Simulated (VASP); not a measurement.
# Band-edge properties of ZnBr2

The runs below take ZnBr2 at its given cell and follow the band edges through several levels. The start is a computed cell from the Materials Project.

Program: VASP 6.6.1. Level of theory: PBEsol; plane waves and PAW (Zn, Br), in the first sound run; inputs show where later runs differ. Results are calculated unless marked as measured.

This is a report of a sequence of runs, with most program output left out.

**1. Starting point**

The structure is monoclinic, space group C2/m (No. 12). Conventional cell: a = 6.321 Å, b = 4.281 Å, c = 7.066 Å, α = 90.00°, β = 100.11°, γ = 90.00°. Nearest to Zn lie 6 Br at 2.42 to 2.86 Å. Nearest to Br lie 3 Zn at 2.42 to 2.86 Å. Farther neighbours and most contacts between anions are not listed.

As a file:

```xyz
3
Lattice="3.1605 -2.1405 0.0000 3.1605 2.1405 0.0000 -1.2407 0.0000 6.9558" Properties=species:S:1:pos:R:3 pbc="T T T"
Zn    0.0000    0.0000    0.0000
Br    0.7031    0.0000    5.5063
Br    4.3771    0.0000    1.4496
```

**2. Relaxation of the atoms**

The cell is kept as given; the atoms are relaxed first, so that no residual force shifts the band edges.

The input, INCAR:

```
SYSTEM = ZnBr2
PREC = Accurate
ENCUT = 400
EDIFF = 1E-06
NELM = 100
ISMEAR = 0
SIGMA = 0.02
LREAL = .FALSE.
ALGO = Normal
GGA = PS
NBANDS = 19
LORBIT = 11
LWAVE = .FALSE.
LCHARG = .FALSE.
KPAR = 4
IBRION = 2
NSW = 40
ISIF = 2
EDIFFG = -0.005
```

The input, POSCAR:

```
ZnBr2
1.0
    3.1604700000     -2.1405320000      0.0000000000
    3.1604700000      2.1405320000      0.0000000000
   -1.2406700000      0.0000000000      6.9558430000
Zn Br
1 2
Direct
    0.0000000000      0.0000000000      0.0000000000
    0.2666130000      0.2666130000      0.7916030000
    0.7333870000      0.7333870000      0.2083970000
```

The input, KPOINTS:

```
Automatic mesh
0
Gamma
8 8 4
0 0 0
```

The projector-augmented-wave data sets are Zn and Br (PBE family, release 64).

Command:

```bash
mpirun -np 4 vasp_std
```

Run time: 37 s. Hardware: 4 MPI ranks of Intel Xeon 6975P-C (Granite Rapids), shared host; peak memory 0.99 GiB; 2.4 min of CPU time.

The gap is read on the k-mesh alone, so it is an upper bound where the band edges lie off the mesh. The PAW data sets were made with PBE, which is usual practice but a small mismatch for other functionals. The run keeps the 4 symmetry operations of its start, so it cannot find a distortion of lower symmetry.

The steps of the relaxation:

```tsv
step	energy less that of the first step (eV)	largest force (eV/Å)
1	0.0000	0.1969
2	-0.0031	0.1348
3	-0.0058	0.0361
4	-0.0058	0.0348
5	-0.0060	0.0309
6	-0.0064	0.0204
7	-0.0066	0.0019
```

The atoms that moved most (Å):

```tsv
atom	dx	dy	dz	length
Br2	0.017	0.000	0.037	0.041
Br3	-0.017	0.000	-0.037	0.041
```

The relaxed structure:

```xyz
3
Lattice="3.1605 -2.1405 0.0000 3.1605 2.1405 0.0000 -1.2407 0.0000 6.9558" Properties=species:S:1:pos:R:3 pbc="T T T"
Zn    0.0000    0.0000    0.0000
Br    0.7200    0.0000    5.5436
Br    4.3603    0.0000    1.4122
```

This step gave:

| Property | Result |
| --- | --- |
| SCF cycles | 42 |
| electrons | 26 |
| bands | 19 |
| irreducible k-points | 78 |
| symmetry operations | 4 |
| free energy (TOTEN) | -7.548 eV |
| Fermi energy | -1.140 eV |
| pressure | -1.682 GPa |
| metallic | no |
| valence top at k | 0.5, 0, 0.5 |
| conduction bottom at k | 0, 0, 0 |
| least direct gap at k | 0, 0, 0 |
| gap on the k-mesh | 3.085 eV |
| least direct gap on the k-mesh | 3.180 eV |

The relaxation ends 2.2 meV an atom lower, with a largest force of 0.0019 eV/Å.

**3. Bands on a dense mesh**

A dense even mesh and a path are solved together, since either alone can miss a band edge.

Edit INCAR of step 2 so:

```diff
@@ -10,3 +10,3 @@
 GGA = PS
-NBANDS = 19
+NBANDS = 26
 LORBIT = 11
@@ -15,5 +15,2 @@
 KPAR = 4
-IBRION = 2
-NSW = 40
 ISIF = 2
-EDIFFG = -0.005
```

The input, POSCAR:

```
ZnBr2
1.0
    3.1604700000     -2.1405320000      0.0000000000
    3.1604700000      2.1405320000      0.0000000000
   -1.2406700000      0.0000000000      6.9558430000
Zn Br
1 2
Direct
    0.0000000000      0.0000000000      0.0000000000
    0.2703384834      0.2703384834      0.7969717345
    0.7296615166      0.7296615166      0.2030282655
```

The input, KPOINTS:

```
Automatic mesh
0
Gamma
12 12 6
0 0 0
```

The input, KPOINTS_OPT:

```
Line mode
24
Line-mode
Reciprocal
  0.00000000   0.00000000   0.00000000 GAMMA
 -0.50000000  -0.50000000   0.00000000 Y

 -0.50000000  -0.50000000   0.00000000 Y
 -0.52461403  -0.52461403   0.31338310 F

 -0.52461403  -0.52461403   0.31338310 F
 -0.50000000  -0.50000000   0.50000000 L

 -0.50000000  -0.50000000   0.50000000 L
 -0.65026107  -0.34973893   0.50000000 I

 -0.34973893   0.34973893   0.50000000 I1
  0.00000000   0.00000000   0.50000000 Z

  0.00000000   0.00000000   0.50000000 Z
 -0.47538597  -0.47538597   0.68661690 F1

 -0.50000000  -0.50000000   0.00000000 Y
 -0.63167368  -0.36832632   0.00000000 X1

 -0.36832632   0.36832632   0.00000000 X
  0.00000000   0.00000000   0.00000000 GAMMA

  0.00000000   0.00000000   0.00000000 GAMMA
 -0.50000000   0.00000000   0.00000000 N

 -0.50000000   0.00000000   0.50000000 M
  0.00000000   0.00000000   0.00000000 GAMMA
```

Command:

```bash
mpirun -np 4 vasp_std
```

It took 58 s on 4 MPI ranks; peak memory 2.5 GiB; 3.8 min of CPU time.

Numbers from this step:

```
SCF cycles                        : 13
bands                             : 26
irreducible k-points              : 242
Fermi energy                      : -1.163 eV
pressure                          : -1.669 GPa
least gap on mesh and path        : 3.085 eV
least direct gap on mesh and path : 3.180 eV
```

The electronic bands at the labelled points (eV, zero at the valence-band top; v1 is the highest filled band, c1 the lowest empty one):

```tsv
point	v4	v3	v2	v1	c1	c2	c3	c4
Γ	-0.50	-0.32	-0.16	-0.10	3.08	4.97	6.41	8.23
0.52 of the way	-1.53	-1.19	-0.41	-0.29	4.11	5.60	7.60	7.88
Y	-2.17	-1.40	-0.59	-0.26	3.29	5.55	7.41	7.65
0.48 of the way	-2.16	-1.40	-0.60	-0.30	3.33	5.63	7.49	7.71
F	-2.14	-1.39	-0.63	-0.41	3.43	5.82	7.76	7.86
0.48 of the way	-2.14	-1.40	-0.64	-0.45	3.46	5.89	7.94	7.98
L	-2.14	-1.41	-0.65	-0.46	3.47	5.92	7.97	8.12
0.48 of the way	-2.32	-1.59	-0.61	-0.37	3.75	6.41	7.62	8.40
I	-2.46	-1.94	-0.47	-0.33	4.28	7.36	7.49	8.48
jump to I1	-2.46	-1.94	-0.47	-0.33	4.28	7.36	7.49	8.48
0.48 of the way	-1.57	-1.23	-0.50	-0.28	4.51	7.06	7.32	7.54
Z	-0.48	-0.35	-0.35	-0.14	3.69	4.99	6.44	7.63
0.52 of the way	-1.45	-1.13	-0.53	-0.42	4.21	6.09	7.59	7.82
F1	-2.14	-1.39	-0.63	-0.41	3.43	5.82	7.76	7.86
jump to Y	-2.17	-1.40	-0.59	-0.26	3.29	5.55	7.41	7.65
0.48 of the way	-2.29	-1.49	-0.63	-0.25	3.52	5.96	7.49	7.64
X1	-2.45	-1.78	-0.59	-0.36	4.07	7.02	7.53	8.07
jump to X	-2.45	-1.78	-0.59	-0.36	4.07	7.02	7.53	8.07
0.48 of the way	-1.77	-1.34	-0.71	-0.15	4.60	6.81	7.64	8.92
Γ	-0.50	-0.32	-0.16	-0.10	3.08	4.97	6.41	8.23
0.52 of the way	-1.55	-0.89	-0.25	-0.08	4.13	5.96	7.03	8.61
N	-1.87	-0.89	-0.54	-0.05	3.85	6.38	8.26	8.58
jump to M	-1.84	-0.80	-0.34	0.00	3.61	6.01	7.85	7.98
0.52 of the way	-1.45	-0.79	-0.21	-0.07	4.17	5.72	6.78	8.59
Γ	-0.50	-0.32	-0.16	-0.10	3.08	4.97	6.41	8.23
```

Of the projections kept (Zn, Br), the largest for each band there; the rest of the weight can lie on other orbitals:

```tsv
point	v4	v3	v2	v1	c1	c2	c3	c4
Γ	Br 0.89	Br 0.98	Br 0.85	Br 1.00	Zn 0.51	Zn 0.63	Zn 0.71	Br 0.62
Y	Br 0.90	Br 0.93	Br 0.90	Br 0.87	Zn 0.59	Zn 0.50	Br 0.71	Zn 0.52
F	Br 0.90	Br 0.93	Br 0.90	Br 0.87	Zn 0.58	Zn 0.50	Br 0.71	Zn 0.51
L	Br 0.90	Br 0.93	Br 0.90	Br 0.87	Zn 0.58	Zn 0.51	Zn 0.51	Br 0.72
I	Br 0.82	Br 0.89	Br 0.94	Br 0.89	Zn 0.52	Br 0.52	Zn 0.51	Br 0.62
I1	Br 0.82	Br 0.89	Br 0.94	Br 0.89	Zn 0.52	Br 0.52	Zn 0.51	Br 0.62
```

At this level the gap is 3.08 eV. At -1.7 GPa the cell is away from the equilibrium volume of this level: left free, it would shrink.

**4. Effective masses**

Masses follow from the curvature at each edge; two step lengths test the parabola and the numerical noise.

The input, INCAR:

```
SYSTEM = ZnBr2
PREC = Accurate
ENCUT = 400
EDIFF = 1E-08
NELM = 100
ISMEAR = 0
SIGMA = 0.02
LREAL = .FALSE.
ALGO = Normal
GGA = PS
NBANDS = 19
LORBIT = 11
LWAVE = .FALSE.
LCHARG = .FALSE.
KPAR = 4
```

POSCAR is that of step 3.

The input, KPOINTS:

```
Automatic mesh
0
Gamma
8 8 4
0 0 0
```

The input, KPOINTS_OPT:

```
points round the band edges
26
Reciprocal
  0.5000000000   0.0000000000   0.5000000000 1
  0.0000000000   0.0000000000   0.0000000000 1
  0.4959759646  -0.0040240354   0.5015796701 1
  0.5040240354   0.0040240354   0.4984203299 1
  0.5027254100  -0.0027254100   0.5000000000 1
  0.4972745900   0.0027254100   0.5000000000 1
  0.5000000000   0.0000000000   0.4911435456 1
  0.5000000000   0.0000000000   0.5088564544 1
  0.4849098673  -0.0150901327   0.5059237629 1
  0.5150901327   0.0150901327   0.4940762371 1
  0.5102202875  -0.0102202875   0.5000000000 1
  0.4897797125   0.0102202875   0.5000000000 1
  0.5000000000   0.0000000000   0.4667882961 1
  0.5000000000   0.0000000000   0.5332117039 1
 -0.0040240354  -0.0040240354   0.0015796701 1
  0.0040240354   0.0040240354  -0.0015796701 1
  0.0027254100  -0.0027254100   0.0000000000 1
 -0.0027254100   0.0027254100   0.0000000000 1
  0.0000000000   0.0000000000  -0.0088564544 1
  0.0000000000   0.0000000000   0.0088564544 1
 -0.0150901327  -0.0150901327   0.0059237629 1
  0.0150901327   0.0150901327  -0.0059237629 1
  0.0102202875  -0.0102202875   0.0000000000 1
 -0.0102202875   0.0102202875   0.0000000000 1
  0.0000000000   0.0000000000  -0.0332117039 1
  0.0000000000   0.0000000000   0.0332117039 1
```

Command:

```bash
mpirun -np 4 vasp_std
```

Run time: 15 s. Hardware: 4 MPI ranks; peak memory 1.1 GiB.

This step gave:

| Property | Result |
| --- | --- |
| SCF cycles | 17 |
| bands | 19 |
| irreducible k-points | 78 |
| Fermi energy | -1.140 eV |
| pressure | -1.673 GPa |

Central differences; holes have negative curvature. Effective masses along the Cartesian axes:

```tsv
edge	band from the gap	direction	step (Å⁻¹)	mass (electron masses)
VBM	-1	x	0.008	-0.6539
VBM	-1	y	0.008	-2.39
VBM	-1	z	0.008	-4.526
VBM	-1	x	0.03	-0.6501
VBM	-1	y	0.03	-2.338
VBM	-1	z	0.03	-4.324
CBM	1	x	0.008	0.2888
CBM	1	y	0.008	0.3143
CBM	1	z	0.008	0.5167
CBM	1	x	0.03	0.29
CBM	1	y	0.03	0.3154
CBM	1	z	0.03	0.5188
```

The run ends at a pressure of -1.67 GPa, with forces up to 0.0016 eV/Å.

**5. Bands with spin-orbit coupling**

This step: PBEsol, spin-orbit coupling; plane waves and PAW (Zn, Br) (VASP 6.6.1).

Spin-orbit coupling can split and shift the band edges, more so for heavy elements, so the bands are solved again with spinors.

The input, INCAR:

```
SYSTEM = ZnBr2
PREC = Accurate
ENCUT = 400
EDIFF = 1E-06
NELM = 100
ISMEAR = 0
SIGMA = 0.02
LREAL = .FALSE.
ALGO = Normal
GGA = PS
LNONCOLLINEAR = .TRUE.
MAGMOM = 0 0 0 0 0 0 0 0 0
NBANDS = 38
GGA_COMPAT = .FALSE.
LASPH = .TRUE.
LSORBIT = .TRUE.
LORBIT = 11
LWAVE = .FALSE.
LCHARG = .FALSE.
KPAR = 4
ISIF = 2
```

POSCAR is that of step 4.

KPOINTS is that of step 4.

The input, KPOINTS_OPT:

```
Line mode
16
Line-mode
Reciprocal
  0.00000000   0.00000000   0.00000000 GAMMA
 -0.50000000  -0.50000000   0.00000000 Y

 -0.50000000  -0.50000000   0.00000000 Y
 -0.52461403  -0.52461403   0.31338310 F

 -0.52461403  -0.52461403   0.31338310 F
 -0.50000000  -0.50000000   0.50000000 L

 -0.50000000  -0.50000000   0.50000000 L
 -0.65026107  -0.34973893   0.50000000 I

 -0.34973893   0.34973893   0.50000000 I1
  0.00000000   0.00000000   0.50000000 Z

  0.00000000   0.00000000   0.50000000 Z
 -0.47538597  -0.47538597   0.68661690 F1

 -0.50000000  -0.50000000   0.00000000 Y
 -0.63167368  -0.36832632   0.00000000 X1

 -0.36832632   0.36832632   0.00000000 X
  0.00000000   0.00000000   0.00000000 GAMMA

  0.00000000   0.00000000   0.00000000 GAMMA
 -0.50000000   0.00000000   0.00000000 N

 -0.50000000   0.00000000   0.50000000 M
  0.00000000   0.00000000   0.00000000 GAMMA
```

Command:

```bash
mpirun -np 4 vasp_ncl
```

Wall time 1.9 min (4 MPI ranks); peak memory 2.5 GiB.

LASPH is switched on together with spin-orbit coupling, so the change from the scalar run holds both.

This step gave:

```yaml
scf_cycles: 13
bands: 38
free_energy_toten: -7.611 eV
fermi_energy: -1.059 eV
pressure: -1.666 GPa
least_gap_on_mesh_and_path: 3.025 eV
least_direct_gap_on_mesh_and_path: 3.084 eV
```

The spin moment in the PAW sphere vanishes on all atoms.

On-site spin-orbit energy by atom:

```tsv
atom	on-site spin-orbit energy (eV)
Zn1	-0.0077
Br2	-0.0566
Br3	-0.0566
```

The electronic bands at the labelled points (eV, zero at the valence-band top; v1 is the highest filled band, c1 the lowest empty one):

```tsv
point	v4	v3	v2	v1	c1	c2	c3	c4
Γ	-0.17	-0.17	-0.06	-0.06	3.03	3.03	4.90	4.90
0.53 of the way	-0.58	-0.58	-0.25	-0.25	4.03	4.03	5.54	5.54
Y	-0.72	-0.72	-0.27	-0.27	3.23	3.23	5.49	5.49
0.47 of the way	-0.73	-0.73	-0.30	-0.30	3.27	3.27	5.56	5.56
F	-0.77	-0.77	-0.40	-0.40	3.37	3.37	5.75	5.75
0.47 of the way	-0.79	-0.79	-0.43	-0.43	3.40	3.40	5.82	5.82
L	-0.80	-0.80	-0.45	-0.45	3.42	3.42	5.85	5.85
0.47 of the way	-0.70	-0.70	-0.40	-0.40	3.68	3.68	6.32	6.32
I	-0.54	-0.54	-0.38	-0.38	4.22	4.22	7.30	7.30
jump to I1	-0.54	-0.54	-0.38	-0.38	4.22	4.22	7.30	7.30
0.47 of the way	-0.59	-0.59	-0.29	-0.29	4.46	4.46	6.98	6.98
Z	-0.24	-0.24	-0.14	-0.14	3.63	3.63	4.93	4.93
0.47 of the way	-0.63	-0.63	-0.38	-0.38	4.21	4.21	5.94	5.94
F1	-0.77	-0.77	-0.40	-0.40	3.37	3.37	5.75	5.75
jump to Y	-0.72	-0.72	-0.27	-0.27	3.23	3.23	5.49	5.49
0.47 of the way	-0.73	-0.73	-0.28	-0.28	3.45	3.45	5.87	5.87
X1	-0.66	-0.66	-0.41	-0.41	4.01	4.01	6.95	6.95
jump to X	-0.66	-0.66	-0.41	-0.41	4.01	4.01	6.95	6.95
0.47 of the way	-0.79	-0.79	-0.20	-0.20	4.55	4.55	6.79	6.79
Γ	-0.17	-0.17	-0.06	-0.06	3.03	3.03	4.90	4.90
0.47 of the way	-0.36	-0.36	-0.06	-0.06	4.04	4.04	5.82	5.82
N	-0.65	-0.65	-0.07	-0.07	3.80	3.80	6.32	6.32
jump to M	-0.48	-0.48	0.00	0.00	3.55	3.55	5.95	5.95
0.47 of the way	-0.37	-0.37	-0.04	-0.04	4.11	4.11	5.68	5.68
Γ	-0.17	-0.17	-0.06	-0.06	3.03	3.03	4.90	4.90
```

Of the projections kept (Zn, Br), the largest for each band there; the rest of the weight can lie on other orbitals:

```tsv
point	v4	v3	v2	v1	c1	c2	c3	c4
Γ	Br 0.86	Br 0.86	Br 0.99	Br 0.99	Zn 0.51	Zn 0.51	Zn 0.63	Zn 0.63
Y	Br 0.89	Br 0.89	Br 0.88	Br 0.88	Zn 0.59	Zn 0.59	Zn 0.50	Zn 0.50
F	Br 0.89	Br 0.89	Br 0.88	Br 0.88	Zn 0.58	Zn 0.58	Zn 0.50	Zn 0.50
L	Br 0.89	Br 0.89	Br 0.88	Br 0.88	Zn 0.58	Zn 0.58	Zn 0.51	Zn 0.51
I	Br 0.94	Br 0.94	Br 0.89	Br 0.89	Zn 0.52	Zn 0.52	Br 0.52	Br 0.52
I1	Br 0.94	Br 0.94	Br 0.89	Br 0.89	Zn 0.52	Zn 0.52	Br 0.52	Br 0.52
```

**6. Effective masses with spin-orbit coupling**

The masses are taken again with the coupling, at the edges of the step before.

Edit INCAR of step 5 so:

```diff
@@ -3,3 +3,3 @@
 ENCUT = 400
-EDIFF = 1E-06
+EDIFF = 1E-08
 NELM = 100
@@ -20,2 +20 @@
 KPAR = 4
-ISIF = 2
```

POSCAR is that of step 5.

KPOINTS is that of step 5.

The input, KPOINTS_OPT:

```
points round the band edges
26
Reciprocal
  0.5000000000   0.0000000000   0.5000000000 1
  0.0000000000   0.0000000000   0.0000000000 1
  0.4959759646  -0.0040240354   0.5015796701 1
  0.5040240354   0.0040240354   0.4984203299 1
  0.5027254100  -0.0027254100   0.5000000000 1
  0.4972745900   0.0027254100   0.5000000000 1
  0.5000000000   0.0000000000   0.4911435456 1
  0.5000000000   0.0000000000   0.5088564544 1
  0.4849098673  -0.0150901327   0.5059237629 1
  0.5150901327   0.0150901327   0.4940762371 1
  0.5102202875  -0.0102202875   0.5000000000 1
  0.4897797125   0.0102202875   0.5000000000 1
  0.5000000000   0.0000000000   0.4667882961 1
  0.5000000000   0.0000000000   0.5332117039 1
 -0.0040240354  -0.0040240354   0.0015796701 1
  0.0040240354   0.0040240354  -0.0015796701 1
  0.0027254100  -0.0027254100   0.0000000000 1
 -0.0027254100   0.0027254100   0.0000000000 1
  0.0000000000   0.0000000000  -0.0088564544 1
  0.0000000000   0.0000000000   0.0088564544 1
 -0.0150901327  -0.0150901327   0.0059237629 1
  0.0150901327   0.0150901327  -0.0059237629 1
  0.0102202875  -0.0102202875   0.0000000000 1
 -0.0102202875   0.0102202875   0.0000000000 1
  0.0000000000   0.0000000000  -0.0332117039 1
  0.0000000000   0.0000000000   0.0332117039 1
```

Command:

```bash
mpirun -np 4 vasp_ncl
```

The job ended after 86 s (4 MPI ranks; peak memory 2.5 GiB; 5.6 min of CPU time).

Numbers from this step:

* SCF cycles: 18
* Fermi energy: -1.060 eV
* pressure: -1.657 GPa

The spin moment in the PAW sphere vanishes on all atoms.

On-site spin-orbit energy by atom:

```tsv
atom	on-site spin-orbit energy (eV)
Zn1	-0.0077
Br2	-0.0565
Br3	-0.0565
```

Central differences; holes have negative curvature. Effective masses along the Cartesian axes:

```tsv
edge	band from the gap	direction	step (Å⁻¹)	mass (electron masses)
VBM	-1	x	0.008	-0.7301
VBM	-2	x	0.008	-0.7301
VBM	-1	y	0.008	-2.372
VBM	-2	y	0.008	-2.372
VBM	-1	z	0.008	-3.516
VBM	-2	z	0.008	-3.516
VBM	-1	x	0.03	-0.727
VBM	-2	x	0.03	-0.727
VBM	-1	y	0.03	-2.333
VBM	-2	y	0.03	-2.333
VBM	-1	z	0.03	-3.421
VBM	-2	z	0.03	-3.421
CBM	1	x	0.008	0.2878
CBM	2	x	0.008	0.2878
CBM	1	y	0.008	0.3136
CBM	2	y	0.008	0.3136
CBM	1	z	0.008	0.5145
CBM	2	z	0.008	0.5145
CBM	1	x	0.03	0.289
CBM	2	x	0.03	0.289
CBM	1	y	0.03	0.3147
CBM	2	y	0.03	0.3147
CBM	1	z	0.03	0.5166
CBM	2	z	0.03	0.5166
```

**7. Dielectric tensor, Born charges and zone-centre modes**

This step: PBEsol; plane waves and PAW (Zn, Br) (VASP 6.6.1).

Perturbation theory gives the screening, the Born charges and the zone-centre modes; it wants a tight threshold.

The input, INCAR:

```
SYSTEM = ZnBr2
PREC = Accurate
ENCUT = 400
EDIFF = 1E-08
NELM = 100
ISMEAR = 0
SIGMA = 0.02
LREAL = .FALSE.
ALGO = Normal
GGA = PS
NBANDS = 19
LORBIT = 11
LWAVE = .FALSE.
LCHARG = .FALSE.
KPAR = 4
IBRION = 8
LEPSILON = .TRUE.
```

POSCAR is that of step 6.

The input, KPOINTS:

```
Automatic mesh
0
Gamma
12 12 6
0 0 0
```

Command:

```bash
mpirun -np 4 vasp_std
```

Run time: 9.5 min. Hardware: 4 MPI ranks; peak memory 5.2 GiB; 38 min of CPU time.

Energies printed during the response cycles are not total energies of the cell. With imaginary modes the cell is no minimum, so the ionic parts of its dielectric, piezoelectric and elastic tensors have no meaning.

This step gave:

- bands: 19
- irreducible k-points: 242
- pressure of the cell: -1.674 GPa
- largest force of the cell: 0.001559 eV/Å
- Fermi energy: -1.141 eV

Electronic dielectric tensor with local fields:

```
 4.05  0.00 -0.05
 0.00  3.92  0.00
-0.05  0.00  2.69
```

Ionic part of the static dielectric tensor:

```
5.47 0.00 1.29
0.00 0.00 0.00
1.29 0.00 0.62
```

Born effective charge (e), principal values of the symmetric part by kind of site:

```tsv
atom	atoms with these values	low	middle	high	mean
Zn1	1	1.06	2.67	2.83	2.19
Br2	2	-1.42	-1.33	-0.53	-1.09
```

In full for Zn1:

```
 2.67  0.00  0.02
 0.00  2.83  0.00
-0.07  0.00  1.06
```

Lines of the infrared spectrum (strongest = 100):

```tsv
position (cm⁻¹)	squared mode dipole, relative
71	0.0
72	0.0
97	100
155	0.0
251	82
```

Transverse limit, no LO-TO splitting. The modes at Γ (shares of kinetic energy by element, %) (negative means imaginary):

```tsv
mode	frequency (cm⁻¹)	symmetry	IR	Zn %	Br %
1	-73.0	Au	0.17	69	31
2	-1.7	acoustic	2.9e-5	27	73
3	0.0	acoustic	1.4e-9	29	71
4	1.7	acoustic	9.2e-5	31	69
5	71.2	Bg	0	0	100
6	72.3	Ag	0	0	100
7	97.3	Bu	0.098	73	27
8	154.8	Ag	0	0	100
9	251.0	Bu	0.080	71	29
```

Displacements in mode 1 (-73.0 cm⁻¹), the largest set to 1:
```
Zn1  0.00 -1.00  0.00
Br2  0.00  0.43  0.00
Br3  0.00  0.43  0.00
```

Displacements in mode 8 (154.8 cm⁻¹), the largest set to 1:
```
Zn1  0.00  0.00  0.00
Br2  0.42  0.00 -1.00
Br3 -0.42  0.00  1.00
```

(Part 1 of 3 ends here.)

[Lines on the potential files, build, host, timing and source positions are cut from VASP's logs without a mark.]

[Logs are printed without paths, hosts, clocks, repeated set-up lines and the standing remarks that a program may print on its own settings, such as how far it seeks lower states.]

[Hosts, paths, dates, database ids (printed as entryN), source tags and the programs' standing remarks are cut or masked in the printed files.]

[In band tables of VASP the shares of atoms and orbitals are scaled to a sum of 1 inside the atoms' spheres.]
